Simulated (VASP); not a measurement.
# A few sheets of SrPb2N2 in VASP

How does a few sheets of SrPb2N2 behave as a surface?

Calculated with VASP 6.6.1; LDA; plane waves and PAW (Pb, N, Sr_sv).

This is a report of a sequence of runs, with most program output left out.

**1. The starting structure**

The cell holds 10 atoms: 4 Pb, 4 N and 2 Sr. Its edges and angles: a = 3.582 Å, b = 3.582 Å, c = 30.292 Å, α = 90.0°, β = 90.0°, γ = 120.0°. It derives from SrPb2N2. a few sheets cut from a layered arrangement of the crystal. Vacuum lies along c.

**2. Relaxing the slab**

All atoms relax at the fixed cell.

Input file INCAR:

```
SYSTEM = SrPb2N2
PREC = Normal
ENCUT = 400
EDIFF = 1E-05
NELM = 120
ISMEAR = 0
SIGMA = 0.05
LREAL = .FALSE.
ALGO = Fast
GGA = CA
NBANDS = 38
LORBIT = 11
LWAVE = .FALSE.
LCHARG = .FALSE.
KPAR = 4
IBRION = 2
NSW = 40
ISIF = 2
EDIFFG = -0.03
POTIM = 0.4
MAXMIX = 40
IDIPOL = 3
LDIPOL = .TRUE.
DIPOL = 0.5 0.5 0.5
```

Input file POSCAR:

```
SrPb2N2
1.0
    3.5824279520      0.0000000000      0.0000000000
   -1.7912139760      3.1024736130      0.0000000000
    0.0000000000      0.0000000000     30.2923229587
Pb N Sr
4 4 2
Direct
    0.3333333330      0.6666666670      0.7524125170
    0.6666666670      0.3333333330      0.5607018820
    0.3333333330      0.6666666670      0.4392981180
    0.6666666670      0.3333333330      0.2475874830
    0.6666666670      0.3333333330      0.7105158060
    0.3333333330      0.6666666670      0.6025985930
    0.6666666670      0.3333333330      0.3974014070
    0.3333333330      0.6666666670      0.2894841940
    0.0000000000      0.0000000000      0.6565572000
    0.0000000000      0.0000000000      0.3434428000
```

Input file KPOINTS:

```
Automatic mesh
0
Gamma
9 9 1
0 0 0
```

The projector-augmented-wave data sets are Pb, N and Sr_sv (LDA family, release 64).

The run is started by

```console
mpirun -np 4 vasp_std
```

Wall time 4.3 min (4 MPI ranks of Intel Xeon 6975P-C (Granite Rapids), shared host); peak memory 1 GiB.

The gap is read on the k-mesh alone, so it is an upper bound where the band edges lie off the mesh. The data set Pb keeps the semicore shell frozen, which is cheaper and a little less accurate. The run keeps the 12 symmetry operations of its start, so it cannot find a distortion of lower symmetry.

The steps of the relaxation (22 of 37):

```
step  energy less that of the first step (eV)  largest force (eV/Å)
   1                                   0.0000                0.2873
   3                                  -0.0238                0.2851
   4                                  -0.0322                0.1573
   6                                  -0.0368                0.1366
   8                                  -0.0386                0.0639
  10                                  -0.0390                0.0699
  11                                  -0.0391                0.0497
  13                                  -0.0419                0.1032
  15                                  -0.0413                0.1029
  16                                  -0.0415                0.1279
  18                                  -0.0429                0.1123
  20                                  -0.0482                0.0710
  22                                  -0.0592                0.1912
  23                                  -0.0601                0.1757
  25                                  -0.0674                0.1839
  27                                  -0.0725                0.1763
  28                                  -0.0772                0.1084
  30                                  -0.0763                0.1337
  32                                  -0.0775                0.1028
  34                                  -0.0815                0.1219
  35                                  -0.0832                0.0618
  37                                  -0.0842                0.0046
```

The atoms that moved most (Å):

```
atom     dx     dy      dz  length
 Pb4  0.000  0.000   0.362   0.362
 Pb1  0.000  0.000  -0.362   0.362
  N8  0.000  0.000   0.350   0.350
  N5  0.000  0.000  -0.350   0.350
 Sr9  0.000  0.000  -0.292   0.292
Sr10  0.000  0.000   0.292   0.292
  N7  0.000  0.000   0.235   0.235
  N6  0.000  0.000  -0.235   0.235
```

The relaxed structure:

```
Pb N Sr
1.0
     3.58243    0.00000    0.00000
    -1.79121    3.10247    0.00000
     0.00000    0.00000   30.29232
Pb N Sr
4 4 2
Direct
  0.33333 0.66667 0.74047
  0.66667 0.33333 0.55345
  0.33333 0.66667 0.44655
  0.66667 0.33333 0.25953
  0.66667 0.33333 0.69896
  0.33333 0.66667 0.59484
  0.66667 0.33333 0.40516
  0.33333 0.66667 0.30104
  0.00000 0.00000 0.64690
  0.00000 0.00000 0.35310
```

This step gave:

| Property | Result |
| --- | --- |
| electronic cycles | 378 |
| electrons | 56 |
| free energy (TOTEN) | -59.3988 eV |
| Fermi energy | 0.6917 eV |
| metallic | no |
| dipole moment | 0, 0, 0 e·Å |
| gap on the k-mesh | 0.7828 eV |
| least direct gap on the k-mesh | 0.7828 eV |

The run ended after 37 ionic steps, 0.084 eV below its first step, once the forces on the free atoms met EDIFFG = -0.03.

**3. Potential and states of the slab**

A static run writes the electrostatic potential without exchange and correlation (LVHAR), which is flat in the vacuum and gives the level to count from. The dipole correction cancels the field that unlike faces would set up across the vacuum.

Input file INCAR:

```
SYSTEM = SrPb2N2
PREC = Normal
ENCUT = 400
EDIFF = 1E-06
NELM = 120
ISMEAR = 0
SIGMA = 0.05
LREAL = .FALSE.
ALGO = Fast
GGA = CA
NBANDS = 52
LORBIT = 11
LWAVE = .TRUE.
LCHARG = .TRUE.
IDIPOL = 3
LDIPOL = .TRUE.
DIPOL = 0.5 0.5 0.5
LVHAR = .TRUE.
LVACPOTAV = .TRUE.
LELF = .TRUE.
NEDOS = 1500
```

Input file POSCAR:

```
SrPb2N2
1.0
    3.5824279520      0.0000000000      0.0000000000
   -1.7912139760      3.1024736130      0.0000000000
    0.0000000000      0.0000000000     30.2923229587
Pb N Sr
4 4 2
Direct
    0.3333333330      0.6666666670      0.7404724685
    0.6666666670      0.3333333330      0.5534455013
    0.3333333330      0.6666666670      0.4465544987
    0.6666666670      0.3333333330      0.2595275315
    0.6666666670      0.3333333330      0.6989646626
    0.3333333330      0.6666666670      0.5948428478
    0.6666666670      0.3333333330      0.4051571522
    0.3333333330      0.6666666670      0.3010353374
    0.0000000000      0.0000000000      0.6469047834
    0.0000000000      0.0000000000      0.3530952166
```

KPOINTS is that of step 2.

Input file KPOINTS_OPT:

```
Line mode
14
Line-mode
Reciprocal
  0.00000000   0.00000000   0.00000000 GAMMA
  0.50000000   0.00000000   0.00000000 M

  0.50000000   0.00000000   0.00000000 M
  0.33333333   0.33333333   0.00000000 K

  0.33333333   0.33333333   0.00000000 K
  0.00000000   0.00000000   0.00000000 GAMMA
```

The run is started by

```console
mpirun -np 4 vasp_std
```

Wall time 51 s (4 MPI ranks); peak memory 0.77 GiB; 3.3 min of CPU time.

This step gave:

```yaml
electronic_cycles: 26
fermi_energy: 0.6996 eV
least_gap_on_mesh_and_path: 0.7564 eV
least_direct_gap_on_mesh_and_path: 0.7828 eV
vacuum_levels: 5.024, 5.024 eV
ionisation_potentials_of_the_upper_and_lower_face: 4.524, 4.524 eV
electron_affinities_of_the_upper_and_lower_face: 3.767, 3.767 eV
```

Electronic bands along the path, in eV, zero at the valence-band top; v1 is the highest filled band, c1 the lowest empty one:

```
          point     v4     v3     v2     v1    c1    c2    c3    c4
              Γ  -0.84  -0.84  -0.62  -0.03  0.76  1.31  1.50  3.31
0.54 of the way  -1.29  -0.98  -0.74  -0.24  1.93  2.32  2.55  3.03
              M  -1.62  -1.61  -0.76  -0.73  1.17  1.54  1.60  2.16
0.46 of the way  -1.41  -1.33  -0.91  -0.90  1.48  1.93  1.96  2.57
              K  -1.24  -1.24  -1.14  -1.14  1.61  2.37  2.42  3.19
0.46 of the way  -1.08  -0.85  -0.85  -0.45  2.40  2.73  2.80  2.96
              Γ  -0.84  -0.84  -0.62  -0.03  0.76  1.31  1.50  3.31
```

Of the projections kept (Pb, N, Sr), the largest for each band there; the rest of the weight can lie on other orbitals:

```
point       v4       v3       v2       v1       c1       c2       c3       c4
    Γ   N 0.82   N 0.82   N 0.62   N 0.72  Pb 0.68  Pb 0.60  Pb 0.56  Pb 0.77
    M   N 0.66  Pb 0.57  Pb 0.54   N 0.51  Pb 0.48  Pb 0.51  Pb 0.50  Pb 0.54
    K  Pb 0.55  Pb 0.55  Pb 0.57  Pb 0.57  Pb 0.57  Pb 0.60  Pb 0.57  Pb 0.59
    Γ   N 0.82   N 0.82   N 0.62   N 0.72  Pb 0.68  Pb 0.60  Pb 0.56  Pb 0.77
```

The density of states has structure finer than the step of the table below, so its rows give means over 0.5 eV, whole bins alone (the curve runs from -12.0 to 8.64 eV). Peaks (eV: height): total -7.23: 14.0, -2.19: 13.0, -2.00: 12.8, 6.07: 14.2; Pb s -7.61: 6.82, -7.42: 9.38; Pb p -3.43: 3.25, 4.36: 3.02, 5.22: 3.32, 6.07: 4.57; Pb d 2.27: 0.509, 3.22: 0.547, 4.36: 0.641, 8.45: 0.555; N s -11.88: 4.37, -7.23: 1.63.

Means over bins of 0.095 eV. Table of density of states by energy, zero at the valence-band top; means over each step; 7 of 8 lines; values in states/eV/cell:

```
energy (eV)   total     Pb s     Pb p     Pb d      N s     N p     Sr p
      -11.5   0.122  0.00370  0.00816  0.00197   0.0665  4.9e-4   0.0145
      -11.0       0        0        0        0        0       0        0
      -10.5       0        0        0        0        0       0        0
      -10.0       0        0        0        0        0       0        0
       -9.5       0        0        0        0        0       0        0
       -9.0       0        0        0        0        0       0        0
       -8.5       0        0        0        0        0       0        0
       -8.0   0.606    0.308   0.0334  0.00239   0.0937  0.0178  0.00350
       -7.5    9.79     6.63    0.194   0.0539    0.574   0.633   0.0796
       -7.0    4.79     2.94   0.0741   0.0293    0.567   0.268   0.0349
       -6.5   0.792    0.452  0.00562  0.00556    0.133  0.0415  0.00452
       -6.0       0        0        0        0        0       0        0
       -5.5       0        0        0        0        0       0        0
       -5.0       0        0        0        0        0       0        0
       -4.5       0        0        0        0        0       0        0
       -4.0  0.0957        0   0.0315  0.00234        0  0.0251   2.1e-5
       -3.5    3.15   0.0724     1.01   0.0416   0.0226   0.800   0.0191
       -3.0    7.52   0.0970     2.21    0.116   0.0608    2.14    0.132
       -2.5    5.81   0.0556     1.38    0.140   0.0324    1.95   0.0994
       -2.0    9.72    0.101     1.76    0.304   0.0410    3.85    0.141
       -1.5    7.68    0.252     1.19    0.197  0.00994    3.08   0.0884
       -1.0    9.47    0.705     1.71    0.136   0.0102    3.37    0.151
       -0.5    3.66    0.283    0.590   0.0494  0.00644    1.41   0.0591
        0.0   0.840   0.0670   0.0684  0.00923  0.00594   0.373   0.0107
        0.5  0.0233  0.00170  0.00764   2.8e-5  0.00279  9.6e-4   6.5e-5
        1.0   0.246   0.0142   0.0501   0.0143   0.0131  0.0492  0.00291
        1.5    3.34    0.157    0.727    0.213    0.134   0.643   0.0441
        2.0    4.80    0.224     1.16    0.306    0.153   0.887   0.0504
        2.5    5.33    0.278     1.32    0.321    0.125   0.958   0.0441
        3.0    3.23   0.0894    0.665    0.196   0.0610   0.551   0.0219
        3.5    6.32    0.172     1.47    0.325    0.143   0.889   0.0448
        4.0    6.90    0.169     1.69    0.339    0.130   0.915   0.0489
        4.5    7.19    0.134     1.57    0.300    0.102   0.759   0.0394
        5.0    7.42    0.128     1.85    0.263   0.0902   0.676   0.0571
        5.5    7.15   0.0716     2.13    0.215   0.0764   0.449   0.0435
        6.0    9.29   0.0629     2.84    0.262   0.0603   0.721   0.0676
        6.5    6.15   0.0227     1.87    0.181   0.0251   0.506   0.0409
        7.0    5.68   0.0335     1.31    0.213   0.0265   0.361   0.0482
        7.5    5.22   0.0169    0.594    0.199   0.0167   0.256   0.0444
        8.0    3.05   0.0284    0.178    0.217   0.0225   0.242   0.0307
```

The planar average of the electrostatic potential oscillates, so the rows of the table below give means over windows of 1 Å about each position, cut where the curve ends. Its maxima inside the range that stand out by 2 % of the span (Å: eV): 9.7: -1.02, 11.6: -1.01, 15.1: 2.95, 18.7: -1.01, 20.6: -1.02. Its minima: 7.9: -9.50, 10.7: -5.71, 13.5: -9.47, 16.8: -9.47, 19.6: -5.71, 22.4: -9.50.

Zero at the Fermi level. Table of planar average of the electrostatic potential by height; means over each step:

```
height (Å)  planar average of the electrostatic potential (eV)
         0                                                4.32
         1                                                4.32
         2                                                4.32
         3                                                4.32
         4                                                4.32
         5                                                4.28
         6                                                3.77
         7                                               -2.33
         8                                               -8.57
         9                                               -4.78
        10                                               -2.67
        11                                               -4.31
        12                                               -2.94
        13                                               -7.38
        14                                               -6.33
        15                                                2.18
        16                                               -3.40
        17                                               -8.33
        18                                               -4.32
        19                                               -3.03
        20                                               -3.90
        21                                               -3.40
        22                                               -7.77
        23                                               -5.45
        24                                                3.09
        25                                                4.23
        26                                                4.32
        27                                                4.32
        28                                                4.32
        29                                                4.32
        30                                                4.32
```

Density of states in the PAW spheres, an atom over height of the layer and energy from the Fermi level.

Values in states/eV, 22 rows by 10 columns, each cell a mean:
```
0.00 0.00 0.00 0.00 0.01 0.01 0.00 0.00 0.00 0.00
0.00 0.01 0.00 0.02 0.01 0.01 0.02 0.00 0.01 0.00
0.04 0.08 0.04 0.32 0.17 0.17 0.32 0.04 0.08 0.04
0.27 0.47 0.08 0.41 0.31 0.31 0.41 0.08 0.47 0.27
0.76 1.00 0.21 0.70 0.51 0.51 0.70 0.21 1.00 0.76
0.43 0.67 0.19 0.83 0.50 0.50 0.83 0.19 0.67 0.43
0.42 0.87 0.19 0.93 0.44 0.44 0.93 0.19 0.87 0.42
0.57 0.93 0.20 0.87 0.54 0.54 0.87 0.20 0.93 0.57
0.38 0.48 0.13 0.51 0.44 0.44 0.51 0.13 0.48 0.38
0.69 0.64 0.16 0.48 0.51 0.51 0.48 0.16 0.64 0.69
0.36 0.30 0.09 0.37 0.51 0.51 0.37 0.09 0.30 0.36
0.07 0.06 0.02 0.11 0.17 0.17 0.11 0.02 0.06 0.07
0.00 0.00 0.00 0.00 0.00 0.00 0.00 0.00 0.00 0.00
0.00 0.00 0.00 0.00 0.00 0.00 0.00 0.00 0.00 0.00
0.00 0.00 0.00 0.00 0.00 0.00 0.00 0.00 0.00 0.00
0.00 0.00 0.00 0.00 0.00 0.00 0.00 0.00 0.00 0.00
0.00 0.00 0.00 0.00 0.00 0.00 0.00 0.00 0.00 0.00
0.00 0.00 0.00 0.00 0.00 0.00 0.00 0.00 0.00 0.00
0.00 0.00 0.00 0.04 0.10 0.10 0.04 0.00 0.00 0.00
0.09 0.03 0.01 0.18 0.57 0.57 0.18 0.01 0.03 0.09
2.64 0.63 0.08 0.16 1.04 1.04 0.16 0.08 0.63 2.64
0.76 0.11 0.04 0.31 1.55 1.55 0.31 0.04 0.11 0.76
```
Columns: height of the layer (Å) from 7.9 to 22.4 (not evenly spaced); rows upwards: energy from the Fermi level (eV) from -7.9 to 0.5.

Valence density in the ca plane at fractional y = 0.333, with atoms of Pb and N within 0.2 Å of it. It is the smooth field of the valence electrons, not physical close to the nuclei.

Values in e/Å³, 5 rows by 16 columns, each cell a mean:
```
0.0 0.0 0.0 0.0 0.1 0.2 0.2 0.1 0.1 0.2 1.0 0.4 0.1 0.1 0.2 0.2
0.0 0.0 0.0 0.0 0.1 0.2 0.1 0.1 0.0 0.4 2.9 0.8 0.1 0.1 0.2 0.1
0.0 0.0 0.0 0.0 0.1 0.2 0.2 0.1 0.1 0.2 1.1 0.4 0.1 0.1 0.2 0.2
0.0 0.0 0.0 0.0 0.0 0.1 0.2 0.2 0.2 0.2 0.1 0.2 0.2 0.1 0.1 0.2
0.0 0.0 0.0 0.0 0.0 0.1 0.2 0.2 0.3 0.2 0.1 0.2 0.2 0.1 0.1 0.2
```
Columns run along c (16.0 Å, from fractional 0.06 to 0.59 of the cell), rows up along a (3.6 Å). Atoms in or near the plane, at fractional coordinates: Pb at (0.55, 0.67), Pb at (0.26, 0.67), N at (0.41, 0.67).

ELF in the ca plane at fractional y = 0.333, with atoms of Pb and N within 0.2 Å of it. It is the smooth field of the valence electrons, not physical close to the nuclei.

Ten even steps from '0' (0.00) to '9' (0.97), each cell a mean:
```
00000001112578998754320000257764333213799865
00000000237899999985310002688786211016999987
00000000004899999997310014785377310027999998
00000000034899999986310014786576310026999998
00000000038899999875310001378875221114899986
00000000000146887543421111125543455312577643
00000000000322232235531244101235788621122234
00000000000000111235531255200136898631011124
00000001100124554334421132112334677421245433
```
Columns run along c (16.0 Å, from fractional 0.06 to 0.59 of the cell), rows up along a (3.6 Å). Atoms in or near the plane, at fractional coordinates: Pb at (0.55, 0.67), Pb at (0.26, 0.67), N at (0.41, 0.67).

Electrostatic potential energy in the ca plane at fractional y = 0.333, with atoms of Pb and N within 0.2 Å of it. With pseudopotentials it is smooth inside the atoms' cores, unlike the true potential.

Values in eV, 5 rows by 16 columns, each cell a mean:
```
  5   5   5   5   5   5  -5 -24 -10   2   1  -2  -3   1   3  -6
  5   5   5   5   5   4 -12 -31 -20   2   3 -18 -19   4   4 -14
  5   5   5   5   5   5  -5 -25 -11   2   1  -3  -4   2   3  -7
  5   5   5   5   5   5   3  -2   2   1  -5   1  -3 -10   2   3
  5   5   5   5   5   5   3  -1   2   0  -5   1  -3 -10   2   3
```
Columns run along c (16.0 Å, from fractional 0.02 to 0.54 of the cell; values clipped at the 3rd and 97th percentile), rows up along a (3.6 Å). Atoms in or near the plane, at fractional coordinates: Pb at (0.26, 0.67), N at (0.41, 0.67).

The map of layer states is cut here 0.5 eV above the Fermi level, so it leaves out the states above that.

The vacuum level lies 4.52 eV above the highest filled level at the upper face; both faces agree, as the slab has next to no dipole.

The program found no field-free point at its default tolerance, and its printed vacuum level lies off the flat part of the planar average, by -0.02 eV at the upper face; the levels here are read from the flat part.

**4. Tunnelling image, filled states within 1 eV**

A partial density over this window, at constant height above the top atom, is the Tersoff-Hamann picture of a tunnelling image.

Input file INCAR:

```
SYSTEM = SrPb2N2
PREC = Normal
ENCUT = 400
EDIFF = 1E-05
NELM = 120
ISMEAR = 0
SIGMA = 0.05
LREAL = .FALSE.
ALGO = Fast
GGA = CA
NBANDS = 52
LWAVE = .FALSE.
LCHARG = .FALSE.
ISTART = 1
LPARD = .TRUE.
NBMOD = -2
EINT = -0.5 0.52
LSEPB = .FALSE.
LSEPK = .FALSE.
```

POSCAR is that of step 3.

KPOINTS is that of step 3.

The run starts from files that an earlier step left in the folder.

The run is started by

```console
mpirun -np 4 vasp_std
```

Wall time 1.4 s (4 MPI ranks); 3.5 s of CPU time.

Local density of states in the window along a and b. Constant height, 2.5 Å above the top atom.

Values in units of 1e-3 e/Å³, 12 rows by 16 columns, each cell a mean:
```
0.9 1.0 1.1 1.2 1.4 1.5 1.6 1.7 1.6 1.6 1.4 1.3 1.1 1.0 0.9 0.9
1.0 1.1 1.3 1.5 1.7 1.9 2.0 2.0 1.9 1.7 1.5 1.3 1.1 1.0 1.0 0.9
1.1 1.3 1.6 1.8 2.1 2.2 2.3 2.2 2.0 1.8 1.5 1.3 1.1 1.0 1.0 1.0
1.3 1.6 1.8 2.1 2.3 2.4 2.4 2.2 2.0 1.7 1.4 1.2 1.0 1.0 1.0 1.1
1.4 1.7 2.0 2.2 2.4 2.4 2.3 2.1 1.8 1.5 1.2 1.0 0.9 0.9 1.0 1.2
1.5 1.8 2.0 2.2 2.2 2.1 2.0 1.7 1.4 1.2 1.0 0.8 0.8 0.9 1.0 1.2
1.5 1.7 1.8 1.9 1.9 1.8 1.6 1.4 1.1 0.9 0.7 0.6 0.7 0.8 1.0 1.2
1.4 1.5 1.6 1.6 1.5 1.4 1.2 1.1 0.9 0.7 0.5 0.4 0.6 0.8 1.0 1.2
1.2 1.3 1.3 1.3 1.2 1.1 1.0 0.9 0.7 0.6 0.5 0.6 0.7 0.9 1.0 1.1
1.1 1.1 1.1 1.0 1.0 0.9 0.9 0.8 0.8 0.7 0.7 0.8 0.9 0.9 1.0 1.0
1.0 1.0 1.0 1.0 1.0 1.0 1.0 1.0 1.0 1.0 1.0 1.0 1.0 1.0 1.0 1.0
0.9 0.9 1.0 1.0 1.1 1.2 1.2 1.3 1.3 1.3 1.2 1.2 1.1 1.0 1.0 0.9
```
Columns: along a (fractional) from 0 to 0.972; rows upwards: along b (fractional) from 0 to 0.972.

Partial charge density in the ca plane at fractional y = 0.333, with atoms of Pb and N within 0.2 Å of it. It is the smooth field of the valence electrons, not physical close to the nuclei.

Values in Å⁻³, 5 rows by 16 columns, each cell a mean:
```
0.00 0.00 0.00 0.00 0.00 0.01 0.03 0.02 0.01 0.01 0.01 0.08 0.08 0.01 0.01 0.03
0.00 0.00 0.00 0.00 0.00 0.01 0.04 0.01 0.00 0.00 0.02 0.28 0.30 0.01 0.01 0.04
0.00 0.00 0.00 0.00 0.00 0.01 0.03 0.02 0.01 0.01 0.01 0.08 0.09 0.01 0.01 0.03
0.00 0.00 0.00 0.00 0.00 0.00 0.01 0.01 0.01 0.01 0.01 0.01 0.01 0.02 0.01 0.01
0.00 0.00 0.00 0.00 0.00 0.00 0.01 0.01 0.02 0.02 0.01 0.01 0.01 0.02 0.01 0.01
```
Columns run along c (16.0 Å, from fractional 0.02 to 0.54 of the cell), rows up along a (3.6 Å). Atoms in or near the plane, at fractional coordinates: Pb at (0.26, 0.67), N at (0.41, 0.67).

Shared out to the nearest atoms, the partial charge density has 67 % on N; its largest share on one atom is 18 % (N8), and it takes 6 of the 10 atoms to pass 80 %.

Between its 5th and 95th percentile the partial density varies by a factor of 3.2, which sets the contrast of the image.

[end of part 1 of 2]

[Lines on the potential files, build, host, timing and source positions are cut from VASP's logs without a mark.]

[Logs are printed without paths, hosts, clocks, repeated set-up lines and the standing remarks that a program may print on its own settings, such as how far it seeks lower states.]

[Hosts, paths, dates, database ids (printed as entryN), source tags and the programs' standing remarks are cut or masked in the printed files.]

[Runs that stopped without an error message from VASP are left out.]

[In band tables of VASP the shares of atoms and orbitals are scaled to a sum of 1 inside the atoms' spheres.]
